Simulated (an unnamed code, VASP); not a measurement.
# In: VASP beside the unnamed code

Wanted: the spread between two codes on one cell, functional and k mesh. The cell is taken from a series of runs on this material, whose earlier steps may have relaxed, scaled, displaced or heated it; both programs get it as it stands.

Method: plane waves, with VASP 6.6.1 beside it; LDA, in the unnamed code.

## Step 1: The structure

It takes space group I4/mmm (No. 139, tetragonal). Conventional cell: a = 3.247 Å, b = 3.247 Å, c = 4.631 Å, α = 90.00°, β = 90.00°, γ = 90.00°. Nearest to In lie 12 In at 3.25 to 3.26 Å.

## Step 2: unnamed code: elastic constants, LDA

The unnamed code runs on its default PAW (the set named soft_2) files.

Elastic constants are differences of stresses under small strains, so they test the stress and the mesh.

File input.yaml:

```yaml
crystal:
  lattice:
    - [-1.6233684607, 1.6233684607, 2.3152606544]
    - [1.6233684607, -1.6233684607, 2.3152606544]
    - [1.6233684607, 1.6233684607, -2.3152606544]
  atoms:
    - { symbol: In, position: [0.0, 0.0, 0.0] }
kpoints:
  mp_grid: { grid: [10, 10, 10] }
hamiltonian:
  xc: lda
scf:
  occupations: { method: gaussian, width: 0.1 }
output:
  forces: true
  stress: true
  eigenvalues: true
basis:
  ecutwfc: 260.0
elastic:
  mode: relaxed_ion
  amplitude: 0.01
```

On the command line:

```sh
$ dft run input.yaml --threads 8 --pin off --max-ram 14336MiB --backend cpu --events-out ev --progress --plain --runs-dir out
```

Numbers of over 12 decimals in the logs are rounded to 6 here.

Log:

```text
Warning: basis.ecutwfc = 260 eV is below the records' recommended 420 eV, and the density's cutoff is lower with it unless basis.ecutrho_ratio is high enough to keep the records' density cutoff: compare with a run at a higher cutoff
Engine: dft, x86_64-unknown-linux-gnu
Pseudopotentials: kind: paw
Pseudopotential: In, paw, valence charge 13, recommended cutoff 420 eV (normal), In.paw
Functional definition: SPW92
  exchange = slater_x
  correlation = pw_c
Crystal: 1 atoms, lattice volume = 24.406 Å³
Basis set: ecut = 260 eV, 259 PW (Γ)
Bands: 11, of which v1, the nominal top of the filled ones, is band 7 counted from 1 (6 counted from 0)
Symmetry: 16 space group operations
Space group: I4/mmm (ITA 139), of the structure as read, at distance tolerance 2.9e-5 Å
k-points: 102 of 1000
Non-local potential: In, projectors of the file, l = 0: 2, l = 1: 2, l = 2: 2, l = 3: 2
PAW form: soft (Blöchl's): semilocal exchange-correlation on the pseudo side does not see the compensation charge
PAW frozen core: In, regenerated for the run's functional, and the local potential with it (the file was generated under x = pbe(κ = 0.804, μ = 0.219515), c = pbe(β = 0.066725))
PAW one-centre angular grid: In, 590 points (default); XC on 64 Gauss nodes
Initial density: superposition of atomic densities (neutral atoms: chi_scale 0, normalization atom), corrected by the library's trained network
Initial wavefunctions: pseudopotential atomic-orbital guess
Functional: x = slater, c = lda
SCF iter   1: F=—  HF=-5456.642319 eV  |F-HF|=—  |Δ(HF+E_count)|=         —  Δρ=2.26e-2  dr2=5.41e-2  ethr=1.77e-3  ⟨swp⟩=4.5  Hψ=5914  notcnv=0
preconditioner: auto → none  [insulator: Δε(μ)=0.216 eV  Ē_g=19.993 eV  σ=0.100 eV  W_gap=0.58  n_scr=8 (ndim 8)  ℏωp=27.1 eV  f_vac=0.000  D(μ)=0.21/eV (n_scr^D=0)  ε∞_Penn≈2.8]
SCF iter   2: F=—  HF=-5456.611943 eV  |F-HF|=—  |Δ(HF+E_count)|=   3.04e-2  Δρ=5.39e-3  dr2=2.81e-3  ethr=4.16e-4  ⟨swp⟩=2.4  Hψ=2947  notcnv=0  defer=51
SCF iter   3: F=—  HF=-5456.610609 eV  |F-HF|=—  |Δ(HF+E_count)|=   1.33e-3  Δρ=2.13e-3  dr2=3.79e-4  ethr=2.16e-5  ⟨swp⟩=1.0  Hψ=1070  notcnv=0  defer=51
SCF iter   4: F=—  HF=-5456.610397 eV  |F-HF|=—  |Δ(HF+E_count)|=   2.12e-4  Δρ=9.27e-5  dr2=9.91e-7  ethr=2.92e-6  ⟨swp⟩=2.1  Hψ=1704  notcnv=0  defer=51
SCF iter   5: F=—  HF=-5456.610396 eV  |F-HF|=—  |Δ(HF+E_count)|=   1.61e-6  Δρ=6.22e-6  dr2=1.08e-8  ethr=7.63e-9  ⟨swp⟩=1.0  Hψ=1070  notcnv=0  defer=51
SCF iter   6: F=—  HF=-5456.610396 eV  |F-HF|=—  |Δ(HF+E_count)|=   5.22e-9  Δρ=3.42e-7  dr2=1.99e-11  ethr=8.29e-11  ⟨swp⟩=2.1  Hψ=1653  notcnv=0  defer=51
SCF iter   7: F=—  HF=-5456.610396 eV  |F-HF|=—  |Δ(HF+E_count)|=  1.73e-11  Δρ=3.97e-8  dr2=2.56e-13  ethr=1.53e-13 (applied; sched 1.00e-12)  ⟨swp⟩=2.0  Hψ=1692  notcnv=0  defer=52
SCF iter   8: F=-5456.610396 eV  HF=-5456.610396 eV  |F-HF|=1.82e-12  |Δ(HF+E_count)|=  1.82e-12  Δρ=2.84e-9  dr2=1.39e-15  ethr=1.00e-12  ⟨swp⟩=5.5  Hψ=3801  notcnv=0
SCF 1 converged in 8 iterations: F = -5456.610396 eV  dr2 = 1.39e-15
  greatest PAW one-centre occupation: 0.997 electrons in one spin orbital (limit 2), on the In atom at site 0 (counted from 0), in its partial waves of l = 2
Crystal: 1 atoms, lattice volume = 23.918 Å³
Basis set: ecut = 260 eV, 243 PW (Γ)
Symmetry: 8 space group operations
k-points: 171 of 1000
Initial density: handed on by an earlier stage of this run
Initial wavefunctions: those handed on with the density
iter 1 solved again at ethr=1.79e-6 eV; its pass at ethr=3.10e-3 eV (dr2=2.32e-4 eV) is discarded
SCF iter   1: F=—  HF=-5456.607247 eV  |F-HF|=—  |Δ(HF+E_count)|=         —  Δρ=9.13e-4  dr2=2.25e-4  ethr=1.79e-6  ⟨swp⟩=2.3  Hψ=14939  notcnv=0  defer=16
preconditioner: auto → none  [metal: Δε(μ)=0.048 eV  Ē_g=20.330 eV  σ=0.100 eV  W_gap=0.25  n_scr=8 (ndim 8)  ℏωp=27.4 eV  f_vac=0.000  D(μ)=0.29/eV (n_scr^D=0)]
[...]
SCF iter   3: F=—  HF=-5456.607162 eV  |F-HF|=—  |Δ(HF+E_count)|=   4.01e-6  Δρ=9.03e-5  dr2=1.20e-6  ethr=1.42e-7  ⟨swp⟩=1.0  Hψ=1800  notcnv=0  defer=16
SCF iter   4: F=—  HF=-5456.607161 eV  |F-HF|=—  |Δ(HF+E_count)|=   5.30e-7  Δρ=1.41e-5  dr2=1.72e-8  ethr=9.27e-9  ⟨swp⟩=2.1  Hψ=2578  notcnv=0  defer=16
SCF iter   5: F=—  HF=-5456.607161 eV  |F-HF|=—  |Δ(HF+E_count)|=   9.70e-9  Δρ=4.43e-7  dr2=1.52e-11  ethr=1.32e-10  ⟨swp⟩=2.5  Hψ=2941  notcnv=0  defer=16
SCF iter   6: F=—  HF=-5456.607161 eV  |F-HF|=—  |Δ(HF+E_count)|=  4.46e-11  Δρ=7.79e-8  dr2=9.89e-13  ethr=1.17e-13 (applied; sched 1.00e-12)  ⟨swp⟩=2.0  Hψ=2911  notcnv=0  defer=80
SCF iter   7: F=-5456.607161 eV  HF=-5456.607161 eV  |F-HF|=1.82e-12  |Δ(HF+E_count)|=  2.73e-12  Δρ=4.93e-9  dr2=4.10e-15  ethr=1.00e-12  ⟨swp⟩=4.0  Hψ=5652  notcnv=0
SCF 2 converged in 7 iterations: F = -5456.607161 eV  dr2 = 4.10e-15
[...]
SCF 16 converged in 5 iterations: F = -5456.611033 eV  dr2 = 5.41e-14
SCF iter   1: F=—  HF=-5456.611033 eV  |F-HF|=—  |Δ(HF+E_count)|=         —  Δρ=5.42e-5  dr2=6.39e-7  ethr=1.00e-12  ⟨swp⟩=10.3  Hψ=16827  notcnv=0  defer=5
SCF iter   2: F=—  HF=-5456.611033 eV  |F-HF|=—  |Δ(HF+E_count)|=   9.04e-8  Δρ=2.44e-5  dr2=1.22e-7  ethr=1.00e-12  ⟨swp⟩=3.0  Hψ=5463  notcnv=0  defer=5
[...]
SCF converged after 8 iterations
Free energy (F): -5456.610396 eV
Harris-Foulkes:  -5456.610396 eV  (|F-HF|=1.82e-12)
Internal energy: -5456.609318 eV  (E = F + TS)
E sigma→0 (E₀):  -5456.609857 eV
Entropy (-TS):   -0.001078 eV (-1.078 meV/atom)
Fermi energy:    10.840826 eV
--- Per-component energies (eV) ---
  E_band       = -16.646302
  E_kinetic    = 248.690767
  E_local      = -1034.028921  (includes V_loc(G=0)·N_el)
  E_nonlocal   = 363.471990
  E_hartree    = 403.258608
  E_xc         = -215.756172
  E_vxc        = -103.578981  (∫ρ·V_xc dr)
  E_paw        = -4010.957346  (= ΣΔE_a)
  E_vpaw       = -297.718600  (= ΣTr[D̂ρ^β])
  E_aug_tail   = 0.000226  (compensation charges beyond the density's cutoff)
  E_ewald      = -1211.573007
  E_core_change = 0.284536  (= ΣΔE_core)
  E_smearing   = -0.001078  (= −TS)
  E_closure    = 0.000000  (closes the sum)
  Σ components = -5456.610396   (vs F -5456.610396, Δ=0.00e0)
--- Forces (eV/Å), atoms counted from 1 ---
  atom   1  In     0.00000000    -0.00000000    -0.00000000
  max |Σ_I F_I| component: 2.76e-30 eV/Å
--- Stress (GPa, compression-positive) ---
        0.040911      -0.000000      -0.000000
       -0.000000       0.040911       0.000000
       -0.000000       0.000000      -0.044803
  P = ⅓ Tr σ = 0.0123 GPa (0.123 kbar)
--- Band table (eV; the first three rows and the last of 102) ---
  k-point 0: bands = [... 3 lower, -3.6767, -3.6663, 0.8194, 22.0041, 22.0041, 22.0292, 22.6864, 25.5268]
  k-point 1: bands = [... 3 lower, -3.6563, -3.6480, 1.1305, 20.4595, 20.4833, 21.1119, 21.7412, 25.5771]
  k-point 2: bands = [... 3 lower, -3.6999, -3.5901, 2.0752, 18.2840, 18.3138, 19.1441, 20.4874, 21.5925]
  k-point 101: bands = [... 3 lower, -3.4248, -3.4248, 8.4331, 8.7295, 15.1705, 15.1705, 18.8275, 18.9664]
--- Elastic constants: 4 strain directions × 4 members + reference (group order 16) ---
  dense FFT box of the reference and of every strained cell: 18×18×18
  strains applied: 11, 33, 23, 12; error gains: componentwise 1.00 (the most a stress slope's error grows in a printed constant), spectral 1.41 (1 for all six strains in a standard setting)
  C = ∂σ_k/∂η_j (tension-positive GPa; Voigt order 11 22 33 23 13 12):
       128.272     -3.921     46.022     -0.000     -0.000     -0.000
        -3.921    128.272     46.022     -0.000     -0.000     -0.000
        42.889     42.889     89.302     -0.000     -0.000     -0.000
         0.000     -0.000      0.000     65.306     -0.000      0.000
        -0.000      0.000     -0.000     -0.000     65.306     -0.000
        -0.000      0.000     -0.000      0.000     -0.000    -13.329
  reference stress σ⁰ (GPa):     -0.041     -0.041      0.045     -0.000      0.000      0.000
  C* (energy form; C + prestress term) asymmetry max|C*_kj − C*_jk| = 3.048e0 GPa — a small one proves nothing (zero by symmetry where the batch's group is 432, −43m or m−3m); a large one is finite-difference/SCF noise where every solve meets its electron count
  moduli (Voigt/Reuss/Hill, GPa): K = 57.31/57.16/57.24   G = 40.85/265.83/153.34   E = 243.01   ν = -0.208
  mechanically stable: NO (min eigenvalue of sym C = -13.33 GPa)
  strain η (Voigt 11):  stress-route row diagonal C_11 = 128.27 GPa, energy-path curvature d²(F+E_count+ΔE)/dδ²/Ω₀ = 148.18 GPa
    cells at ±δ against ±2δ: C21 -0.22 and 10.89 GPa, apart by 8.66 % of the column's largest entry
         δ    σ_11 (GPa)             F (eV)   n_scf  n_hpsi   n_pw
    -2.000e-2      -3.0400       -5456.6071613       7   36531    243   relax 0 steps, max|allowed force component| 0.00e0 eV/Å
    -1.000e-2      -1.4329       -5456.6115789       6   37986    255   relax 0 steps, max|allowed force component| 0.00e0 eV/Å
     1.000e-2       1.1027       -5456.6097745       5   36808    259   relax 0 steps, max|allowed force component| 0.00e0 eV/Å
     2.000e-2       1.8514       -5456.6093121       6   33028    259   relax 0 steps, max|allowed force component| 0.00e0 eV/Å
  strain η (Voigt 33):  stress-route row diagonal C_33 = 89.30 GPa, energy-path curvature d²(F+E_count+ΔE)/dδ²/Ω₀ = 60.15 GPa
    cells at ±δ against ±2δ: C33 87.83 and 83.43 GPa, apart by 4.93 % of the column's largest entry
         δ    σ_33 (GPa)             F (eV)   n_scf  n_hpsi   n_pw
    -2.000e-2      -1.1524       -5456.6137246       7   21230    257   relax 0 steps, max|allowed force component| 0.00e0 eV/Å
    -1.000e-2      -0.5658       -5456.6134458       5   22210    259   relax 0 steps, max|allowed force component| 0.00e0 eV/Å
     1.000e-2       1.1908       -5456.6089988       5   23275    259   relax 0 steps, max|allowed force component| 0.00e0 eV/Å
     2.000e-2       2.1848       -5456.6126087       7   20764    259   relax 0 steps, max|allowed force component| 0.00e0 eV/Å
  strain η (Voigt 23):  stress-route row diagonal C_44 = 65.31 GPa, energy-path curvature d²(F+E_count+ΔE)/dδ²/Ω₀ = 58.40 GPa
    cells at ±δ against ±2δ: C44 61.81 and 51.32 GPa, apart by 16.06 % of the column's largest entry
         δ    σ_23 (GPa)             F (eV)   n_scf  n_hpsi   n_pw
    -2.000e-2      -1.0264       -5456.6119903       7   57406    259   relax 0 steps, max|allowed force component| 0.00e0 eV/Å
    -1.000e-2      -0.6181       -5456.6109850       5   62209    259   relax 0 steps, max|allowed force component| 0.00e0 eV/Å
     1.000e-2       0.6181       -5456.6109850       5   61727    259   relax 0 steps, max|allowed force component| 0.00e0 eV/Å
     2.000e-2       1.0264       -5456.6119903       6   54752    259   relax 0 steps, max|allowed force component| 0.00e0 eV/Å
  strain η (Voigt 12):  stress-route row diagonal C_66 = -13.33 GPa, energy-path curvature d²(F+E_count+ΔE)/dδ²/Ω₀ = -13.82 GPa
    cells at ±δ against ±2δ: C66 -9.12 and 3.50 GPa, apart by 94.68 % of the column's largest entry
         δ    σ_12 (GPa)             F (eV)   n_scf  n_hpsi   n_pw
    -2.000e-2      -0.0699       -5456.6162329       6   33752    257   relax 0 steps, max|allowed force component| 0.00e0 eV/Å
    -1.000e-2       0.0912       -5456.6110328       5   38674    259   relax 0 steps, max|allowed force component| 0.00e0 eV/Å
     1.000e-2      -0.0912       -5456.6110328       5   38442    259   relax 0 steps, max|allowed force component| 0.00e0 eV/Å
     2.000e-2       0.0699       -5456.6162329       6   32608    257   relax 0 steps, max|allowed force component| 0.00e0 eV/Å
```

It took 10 s on 8 threads of Intel Xeon at 2.70GHz, shared host; peak memory 0.36 GiB.

(Continued in part 2 of 2.)

[Lines on the potential files, build, host, timing and source positions are cut from VASP's logs without a mark.]

[Logs are printed without paths, hosts, clocks, repeated set-up lines and the standing remarks that a program may print on its own settings, such as how far it seeks lower states.]

[Hosts, paths, dates, database ids (printed as entryN), source tags and the programs' standing remarks are cut or masked in the printed files.]

[VASP runs that did not converge can be left out without a line of their own.]
